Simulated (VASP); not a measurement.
# SrMg3 (P-6m2) in VASP: notebook

Runs on SrMg3. Level: PBEsol. Tasks: single point.

All numbers are computed with VASP 6.6.1; they aren't measurements. Logs are shortened: lines on timing, memory, paths and dates and some standing lists are left out, and cuts for length are marked.

### 1 The structure

The structure is hexagonal, space group P-6m2 (No. 187). The conventional cell has a = 3.569 Å, b = 3.569 Å, c = 10.942 Å, α = 90.00°, β = 90.00°, γ = 120.00°. Sr (site symmetry -6m2) is surrounded by 6 Sr at 3.57 Å and 6 Mg at 3.62 Å. Around Mg (site symmetry -6m2) lie 12 Mg at 3.24 to 3.57 Å. Around Mg (site symmetry 3m) lie 9 Mg at 3.24 to 3.57 Å and 3 Sr at 3.62 Å.

The cell comes from a database or a generator and needn't be the stable form of this composition.

### 2 Single point, PBEsol

The input, INCAR:

```
ALGO = Normal ; EDIFF = 1E-6
ENCUT = 520 ; GGA = PS
ISIF = 2 ; ISMEAR = -1
LASPH = True ; LCHARG = False
LREAL = False ; LWAVE = False
NBANDS = 16 ; NELM = 80
PREC = Accurate ; SIGMA = 0.2
```

The input, KPOINTS:

```
k-points
0
Gamma
  8 8 2
```

The input, POSCAR:

```
SrMg3
1.0
    3.5686820000      0.0000000000      0.0000000000
   -1.7843410000      3.0905690000      0.0000000000
    0.0000000000      0.0000000000     10.9423930000
Sr Mg
1 3
Direct
    0.6666666667      0.3333333333      0.5000000000
    0.6666666667      0.3333333333      0.0000000000
    0.0000000000      0.0000000000      0.2281800000
    0.0000000000      0.0000000000      0.7718200000
```

Potentials or basis: VASP PAW PBE potentials, release 64 (Sr_sv, Mg).

On the command line:

```bash
cat potpaw_PBE.64/Sr_sv/POTCAR potpaw_PBE.64/Mg/POTCAR > POTCAR
mpirun -np 1 vasp_std > vasp.out
```

OUTCAR:

```text
EDIFF = 1E-6
   ENCUT = 520
   GGA = PS
   ISIF = 2
   ISMEAR = -1
   LASPH = True
   LREAL = False
   NELM = 80
   PREC = Accurate

 ion  position               nearest neighbor table
   1  0.667  0.333  0.500-   3 3.62   4 3.62   3 3.62   4 3.62   3 3.62   4 3.62
   2  0.667  0.333  0.000-   3 3.24   4 3.24   3 3.24   4 3.24   3 3.24   4 3.24
   3  0.000  0.000  0.228-   2 3.24   2 3.24   2 3.24   1 3.62   1 3.62   1 3.62
   4  0.000  0.000  0.772-   2 3.24   2 3.24   2 3.24   1 3.62   1 3.62   1 3.62

  LATTYP: Found a hexagonal cell.
 ALAT       =     3.5686820000
 C/A-ratio  =     3.0662280921

  Lattice vectors:

 A1 = (   3.5686820000,   0.0000000000,   0.0000000000)
 A2 = (  -1.7843410000,   3.0905690000,   0.0000000000)
 A3 = (   0.0000000000,   0.0000000000,  10.9423930000)

Analysis of symmetry for initial positions (statically):
=====================================================================
 Subroutine PRICEL returns:
 Original cell was already a primitive cell.

 Routine SETGRP: Setting up the symmetry group for a
 hexagonal supercell.

 Subroutine GETGRP returns: Found 12 space group operations
 (whereof 12 operations were pure point group operations)
 out of a pool of 24 trial point group operations.

The static configuration has the point symmetry D_3h.

Analysis of symmetry for dynamics (positions and initial velocities):
=====================================================================
 Subroutine PRICEL returns:
 Original cell was already a primitive cell.

 Routine SETGRP: Setting up the symmetry group for a
 hexagonal supercell.

 Subroutine GETGRP returns: Found 12 space group operations
 (whereof 12 operations were pure point group operations)
 out of a pool of 24 trial point group operations.

The dynamic configuration has the point symmetry D_3h.

 Subroutine INISYM returns: Found 12 space group operations
 (whereof 12 operations are pure point group operations),
 and found     1 'primitive' translations

----------------------------------------------------------------------------------------

                                     Primitive cell

  volume of cell :     120.6865

  direct lattice vectors                    reciprocal lattice vectors
     3.568682000  0.000000000  0.000000000     0.280215497  0.161782507  0.000000000
    -1.784341000  3.090569000  0.000000000     0.000000000  0.323565013  0.000000000
     0.000000000  0.000000000 10.942393000     0.000000000  0.000000000  0.091387688

  length of vectors
     3.568682000  3.568681766 10.942393000     0.323564992  0.323565013  0.091387688

  position of ions in fractional coordinates (direct lattice)
     0.666666667  0.333333333  0.500000000
     0.666666667  0.333333333  0.000000000
     0.000000000  0.000000000  0.228180000
     0.000000000  0.000000000  0.771820000

  ion indices of the primitive-cell ions
   primitive index   ion index
                 1           1
                 2           2
                 3           3
                 4           4

----------------------------------------------------------------------------------------

 KPOINTS: k-points

Automatic generation of k-mesh.
 Grid dimensions read from file:
 generate k-points for:    8    8    2

 Generating k-lattice:

  Cartesian coordinates                     Fractional coordinates (reciprocal lattice)
     0.035026937  0.020222813  0.000000000     0.125000000  0.000000000  0.000000000
     0.000000000  0.040445627  0.000000000     0.000000000  0.125000000  0.000000000
     0.000000000  0.000000000  0.045693844     0.000000000  0.000000000  0.500000000

  Length of vectors
     0.040445624  0.040445627  0.045693844

  Shift w.r.t. Gamma in fractional coordinates (k-lattice)
     0.000000000  0.000000000  0.000000000

 Subroutine IBZKPT returns following result:
 ===========================================

 Found     20 irreducible k-points:

 Following reciprocal coordinates:
            Coordinates               Weight
  0.000000  0.000000  0.000000      1.000000
  0.125000  0.000000  0.000000      6.000000
  0.250000  0.000000  0.000000      6.000000
  0.375000  0.000000  0.000000      6.000000
  0.500000  0.000000  0.000000      3.000000
  0.125000  0.125000  0.000000      6.000000
[... 12 lines left out ...]
  0.250000  0.250000  0.500000      6.000000
  0.375000  0.250000  0.500000      6.000000
   k-points           NKPTS =     20   k-points in BZ     NKDIM =     20   number of bands    NBANDS=     16
   number of dos      NEDOS =    301   number of ions     NIONS =      4
   total plane-waves  NPLWV =  65856
   dimension x,y,z NGX =    28 NGY =   28 NGZ =   84
   dimension x,y,z NGXF=    56 NGYF=   56 NGZF=  168
   ions per type =               1   3
   NGX,Y,Z   is equivalent  to a cutoff of  13.04, 13.04, 12.76 a.u.
   NGXF,Y,Z  is equivalent  to a cutoff of  26.09, 26.09, 25.52 a.u.
 SYSTEM =  unknown system
   PREC   = accura    normal or accurate (medium, high low for compatibility)
   ISTART =      0    job   : 0-new  1-cont  2-samecut
   ICHARG =      2    charge: 1-file 2-atom 10-const
   ISPIN  =      1    spin polarized calculation?
   LNONCOLLINEAR =      F non collinear calculations
   LSORBIT =      F    spin-orbit coupling
   LASPH  =      T    aspherical Exc in radial PAW
   ENCUT  =  520.0 eV  38.22 Ry    6.18 a.u.   6.64  6.64 20.35*2*pi/ulx,y,z
   NELM   =     80;   NELMIN=  2; NELMDL= -5     # of ELM steps
   EDIFF  = 0.1E-05   stopping-criterion for ELM
   LREAL  =      F    real-space projection
   EDIFFG = 0.1E-04   stopping-criterion for IOM
   NSW    =      0    number of steps for IOM
   IBRION =     -1    ionic relax: 0-MD 1-quasi-New 2-CG
   NFREE  =      0    steps in history (QN), initial steepest desc. (CG)
   ISIF   =      2    stress and relaxation
   ISYM   =      2    0-nonsym 1-usesym 2-fastsym
   POTIM  = 0.5000    time-step for ionic-motion
   TEBEG  =    0.0;   TEEND  =   0.0 temperature during run
   PSTRESS=    0.0 pullay stress
   NELECT =      16.0000    total number of electrons
   NUPDOWN=      -1.0000    fix difference up-down
   EMIN   =  10.00;   EMAX   =-10.00  energy-range for DOS
   EFERMI =   0.00;   METHOD = LEGACY
   ISMEAR =    -1;   SIGMA  =   0.20  broadening in eV -4-tet -1-fermi 0-gaus
   EFERMI_NEDOS =   21; number of points for ismear=-14 and -15
   IALGO  =     38    algorithm
   IMIX   =      4    mixing-type and parameters
     AMIX     =   0.40;   BMIX     =  1.00
     AMIX_MAG =   1.60;   BMIX_MAG =  1.00
  volume/ion in A,a.u.               =      30.17       203.61
  Fermi-wavevector in a.u.,A,eV,Ry     =   0.834761  1.577469  9.480884  0.696825
  Thomas-Fermi vector in A             =   1.948206
   LORBIT       =      0    0 simple, 1 ext, 2 COOP (PROOUT), +10 PAW based schemes
   GGA     = PS    functional components
   LHFCALC =     F    Hartree Fock is set to
   AEXX    =    0.0000 exact exchange contribution
   IVDW    =     0    specifies the selected vdW correction
   LEPSILON=     F    determine dielectric tensor
   LRPA    =     F    only Hartree local field effects (RPA)
 non-spin polarized calculation
  energy-cutoff  :      520.00
  volume of cell :      120.69
 maximum number of plane-waves:      3317
 NGX is ok and might be reduce to    28
   NGX = 13   NGY = 13   NGZ = 41

 number of electron      16.0000000 magnetization

 Free energy of the ion-electron system (eV)
  ---------------------------------------------------
  ext. energy  EPLUGINS =         0.00000000
  ---------------------------------------------------
  free energy    TOTEN  =        -6.58685339 eV

  energy without entropy =       -6.22115133  energy(sigma->0) =       -6.40400236

 E-fermi :   1.9790     XC(G=0):  -8.1906

 val. band max:        1.9437202601   @ k =   0.1250   0.1250   0.0000
 cond. band min:       2.0056171109   @ k =   0.5000   0.0000   0.5000
 fundamental gap:      0.0618968508
 Fermi energy:         1.9789978209

 k-point     1 :       0.0000    0.0000    0.0000
  band No.  band energies     occupation
      1     -33.7636      2.00000
      2     -15.8003      2.00000
      3     -15.4611      2.00000
      4     -15.4611      2.00000
      5      -3.8262      2.00000
      6      -2.4325      2.00000
[... 8 lines left out ...]
     15       7.7903      0.00000
     16      10.3992      0.00000

 k-point     2 :       0.1250    0.0000    0.0000
  band No.  band energies     occupation
      1     -33.7496      2.00000
      2     -15.7787      2.00000
      3     -15.5927      2.00000
      4     -15.4894      2.00000
      5      -3.5755      2.00000
      6      -2.2060      2.00000
[... 8 lines left out ...]
     15       7.8026      0.00000
     16       8.5850      0.00000

 k-point     3 :       0.2500    0.0000    0.0000
  band No.  band energies     occupation
      1     -33.7156      2.00000
      2     -15.8960      2.00000
      3     -15.7261      2.00000
      4     -15.5569      2.00000
      5      -2.8334      2.00000
      6      -1.5347      2.00000
[... 8 lines left out ...]
     15       6.7315      0.00000
     16       6.9708      0.00000

 k-point     4 :       0.3750    0.0000    0.0000
  band No.  band energies     occupation
      1     -33.6813      2.00000
      2     -16.1816      2.00000
      3     -15.6728      2.00000
      4     -15.6230      2.00000
      5      -1.6215      2.00000
      6      -0.4531      1.99999
[... 8 lines left out ...]
     15       6.2920      0.00000
     16       7.3350      0.00000

 k-point     5 :       0.5000    0.0000    0.0000
  band No.  band energies     occupation
      1     -33.6670      2.00000
      2     -16.2954      2.00000
      3     -15.6504      2.00000
      4     -15.6500      2.00000
      5      -0.1245      1.99995
      6       0.2064      1.99972
[... 8 lines left out ...]
     15       6.2457      0.00000
     16       7.1551      0.00000

 k-point     6 :       0.1250    0.1250    0.0000
  band No.  band energies     occupation
      1     -33.7256      2.00000
      2     -15.7946      2.00000
      3     -15.7416      2.00000
      4     -15.5528      2.00000
      5      -3.0791      2.00000
      6      -1.7568      2.00000
[... 8 lines left out ...]
     15       6.5028      0.00000
     16       6.6404      0.00000
[... 191 lines left out ...]
 k-point    17 :       0.2500    0.1250    0.5000
  band No.  band energies     occupation
      1     -33.6914      2.00000
      2     -16.0560      2.00000
      3     -15.6885      2.00000
      4     -15.6524      2.00000
      5      -2.0466      2.00000
      6      -1.1163      2.00000
[... 8 lines left out ...]
     15       6.0760      0.00000
     16       6.7134      0.00000

 k-point    18 :       0.3750    0.1250    0.5000
  band No.  band energies     occupation
      1     -33.6670      2.00000
      2     -16.2321      2.00000
      3     -15.7228      2.00000
      4     -15.6505      2.00000
      5      -0.6410      2.00000
      6       0.2623      1.99963
[... 8 lines left out ...]
     15       5.8614      0.00000
     16       6.3415      0.00000

 k-point    19 :       0.2500    0.2500    0.5000
  band No.  band energies     occupation
      1     -33.6671      2.00000
      2     -16.1424      2.00000
      3     -15.8218      2.00000
      4     -15.6507      2.00000
      5      -0.8688      2.00000
      6       0.0767      1.99985
[... 8 lines left out ...]
     15       4.8666      0.00000
     16       5.2711      0.00000

 k-point    20 :       0.3750    0.2500    0.5000
  band No.  band energies     occupation
      1     -33.6569      2.00000
      2     -16.1474      2.00000
      3     -15.9225      2.00000
      4     -15.6349      2.00000
      5       0.6198      1.99777
      6       0.8833      1.99168
[... 8 lines left out ...]
     15       5.0597      0.00000
     16       5.2677      0.00000

------------------------ aborting loop because EDIFF is reached ----------------------------------------

  FORCE on cell =-STRESS in cart. coord.  units (eV):
  Direction    XX          YY          ZZ          XY          YZ          ZX
  --------------------------------------------------------------------------------------
  -------------------------------------------------------------------------------------
  Total       -0.5267123     -0.5267122     -0.5904231      0.0000000     -0.0000000      0.0000000
  in kB       -6.9923861     -6.9923849     -7.8381820      0.0000000     -0.0000000      0.0000000
  external PRESSURE =      -7.2743177 kB  Pullay stress =       0.0000000 kB

 VOLUME and BASIS-vectors are now :
 -----------------------------------------------------------------------------
  energy-cutoff  :      520.00
  volume of cell :      120.69
      direct lattice vectors                 reciprocal lattice vectors
     3.568682000  0.000000000  0.000000000     0.280215497  0.161782507  0.000000000
    -1.784341000  3.090569000  0.000000000     0.000000000  0.323565013  0.000000000
     0.000000000  0.000000000 10.942393000     0.000000000  0.000000000  0.091387688

 POSITION                                       TOTAL-FORCE (eV/Angst)
 -----------------------------------------------------------------------------------
      1.78434      1.03019      5.47120         0.000000      0.000000      0.000000
      1.78434      1.03019      0.00000        -0.000000      0.000000      0.000000
      0.00000      0.00000      2.49684        -0.000000     -0.000000     -0.033190
      0.00000      0.00000      8.44556        -0.000000     -0.000000      0.033190
 -----------------------------------------------------------------------------------
    total drift:                               -0.000000      0.000000      0.000000

  FREE ENERGIE OF THE ION-ELECTRON SYSTEM (eV)
  ---------------------------------------------------
  free  energy   TOTEN  =        -6.5868533925 eV

  energy  without entropy=       -6.2211513252  energy(sigma->0) =       -6.40400236
```

It took 34 s on 1 thread of Intel Xeon Platinum 8488C (Sapphire Rapids), shared host; peak memory 0.25 GiB.

Results:

```yaml
Free_energy: -6.5869 eV
Pressure: -0.7 GPa
Largest_force: 0.033 eV/Å
Band_gap_on_the_k_mesh: none (metal or under the smearing width)
```

Forces in eV/Å, atoms in the order of the input:
```
Sr   0.000  0.000  0.000
Mg   0.000  0.000  0.000
Mg   0.000  0.000 -0.033
Mg   0.000  0.000  0.033
```

Caveat: the PAW data sets were made with another functional, which shifts forces and pressure a little.

(Continued in part 2 of 2.)
